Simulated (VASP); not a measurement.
# Settings for InAs: relaxation of the atoms

InAs, P1 (no. 1), 8 atoms in the cell. PBE, relaxation of the atoms; PAW potentials In_d, As (PBE set). VASP 6.6.1.

Wanted: energy within 1 meV/atom; two shortest distances of each atom within 0.01 Å.

POSCAR:
```
InAs
1.0
    6.0360000000      0.0000000000      0.0000000000
    0.0000000000      6.0360000000      0.0000000000
    0.0000000000      0.0000000000      6.0360000000
In As
4 4
Direct
    0.0074040000      0.0047670000      0.0010260000
    0.4884790000      0.5057290000      0.0023570000
    0.4972740000      0.0020070000      0.5014180000
    0.0068130000      0.4956630000      0.5035080000
    0.7449840000      0.7434670000      0.7416990000
    0.2603110000      0.2457930000      0.7438760000
    0.2444620000      0.7423850000      0.2473270000
    0.7502740000      0.2601900000      0.2587890000
```

The series start from Force threshold EDIFFG (eV/Å): -0.02; Electronic threshold EDIFF (eV): 1e-6; Relaxation method: conjugate gradient, POTIM 0.5; Mixing and least electronic steps: default. Each series keeps the choices made before it, and each single choice may use up half of a tolerance.

## Force threshold EDIFFG (eV/Å)

| Force threshold EDIFFG (eV/Å) | Energy less reference (meV/atom) | Two shortest distances of each atom, largest deviation (Å) | SCF iterations |
|---|---|---|---|
| -0.1 | 0.4 | 0.011 | 37 |
| -0.05 | 0.3 | 0.004 | 46 |
| -0.03 | 0.3 | 0.004 | 46 |
| -0.02 | 0.0 | 0.000 | 79 |
| -0.01 | 0.0 | 0.000 | 79 |
| -0.005 | 0.0 | 0.000 | 85 |
| -0.002 (reference) | 0.0 | 0.000 | 100 |

Chosen: -0.05, the loosest value from which every tighter one stays within half of the tolerance.

## Electronic threshold EDIFF (eV)

| Electronic threshold EDIFF (eV) | Energy less reference (meV/atom) | Two shortest distances of each atom, largest deviation (Å) | SCF iterations |
|---|---|---|---|
| 0.001 | 0.0 | 0.001 | 46 |
| 0.0001 | 0.0 | 0.002 | 36 |
| 1e-5 | 0.0 | 0.001 | 38 |
| 1e-6 | 0.0 | 0.000 | 46 |
| 1e-7 (reference) | 0.0 | 0.000 | 60 |

Chosen: 0.001.

## Relaxation method

| Relaxation method | Energy less reference (meV/atom) | Two shortest distances of each atom, largest deviation (Å) | SCF iterations |
|---|---|---|---|
| conjugate gradient, POTIM 0.5 | 0.0 | 0.000 | 46 |
| conjugate gradient, POTIM 0.2 | 0.0 | 0.003 | 35 |
| conjugate gradient, POTIM 1.0 | 0.0 | 0.001 | 69 |
| quasi-Newton, POTIM 0.5 | 0.0 | 0.004 | 27 |
| quasi-Newton, POTIM 0.3, 10 steps kept | 0.0 | 0.005 | 23 |
| quasi-Newton, POTIM 0.5, at least 5 electronic steps | 0.0 | 0.004 | 25 |
| damped dynamics, POTIM 0.2, SMASS 0.4 | -0.1 | 0.003 | 40 |
| damped dynamics, POTIM 0.4, SMASS 0.8 | -0.1 | 0.002 | 43 |
| velocity quench, POTIM 0.1 | 0.0 | 0.002 | 30 |

Chosen: quasi-Newton, POTIM 0.3, 10 steps kept; it ran faster than the first row here, though the host's load varied.

## Mixing and least electronic steps

| Mixing and least electronic steps | Energy less reference (meV/atom) | Two shortest distances of each atom, largest deviation (Å) | SCF iterations | Time (s) |
|---|---|---|---|---|
| default | 0.0 | 0.000 | 23 | 18 |
| MAXMIX 40 | 0.0 | 0.001 | 21 | 14 |
| NELMIN 4 | 0.0 | 0.001 | 50 | 31 |
| NELMIN 4, MAXMIX 40 | 0.0 | 0.002 | 22 | 14 |
| ALGO Fast | 0.0 | 0.001 | 29 | 19 |

Chosen: default; no other choice that stays within half of the tolerance saves 30 % of the time.

## All choices together

| Input | Energy less reference (meV/atom) | Two shortest distances of each atom, largest deviation (Å) |
|---|---|---|
| program defaults (naive) | 0.3 | 0.006 |
| chosen settings | 0.3 | 0.008 |
| reference settings throughout | 0.0 | 0.000 |

The tolerance is met.

## The input

INCAR:
```
ALGO = Normal
EDIFF = 0.001
EDIFFG = -0.05
ENCUT = 300
IBRION = 1
ISIF = 2
ISMEAR = 0
KPAR = 8
LASPH = True
LCHARG = False
LREAL = False
LWAVE = False
NELM = 100
NFREE = 10
NSW = 150
POTIM = 0.3
PREC = Normal
SIGMA = 0.05
```

KPOINTS:
```
k-points
0
Gamma
  3 3 3
```

Commands:
```
cat potpaw_PBE.64/In_d/POTCAR potpaw_PBE.64/As/POTCAR > POTCAR
mpirun -np 8 vasp_std > vasp.out
```

The naive input happens to agree within the tolerance here, in 18 s.

Limits: the start was distorted on purpose (atoms moved at random), so the space group given is the start's and not the crystal's.

The chosen input took VASP 6.6.1 18 s on 8 cores (Intel Xeon Platinum 8488C (Sapphire Rapids)), a shared host.

## An input that fails: ionic step far too long

VASP's message: internal error in: us.F  at line: 1398 internal ERROR SETYLM_AUG: -24 16 816 32 -25 15 15 If you are not a developer, you should not encounter this problem. Please submit a bug report.

Changes against the starting input:
```
- NELM = 100
- IBRION = 2
- NSW = 150
- POTIM = 0.5
+ NELM = 60
+ IBRION = 3
+ NSW = 30
+ POTIM = 5.0
+ SMASS = 0.4
```
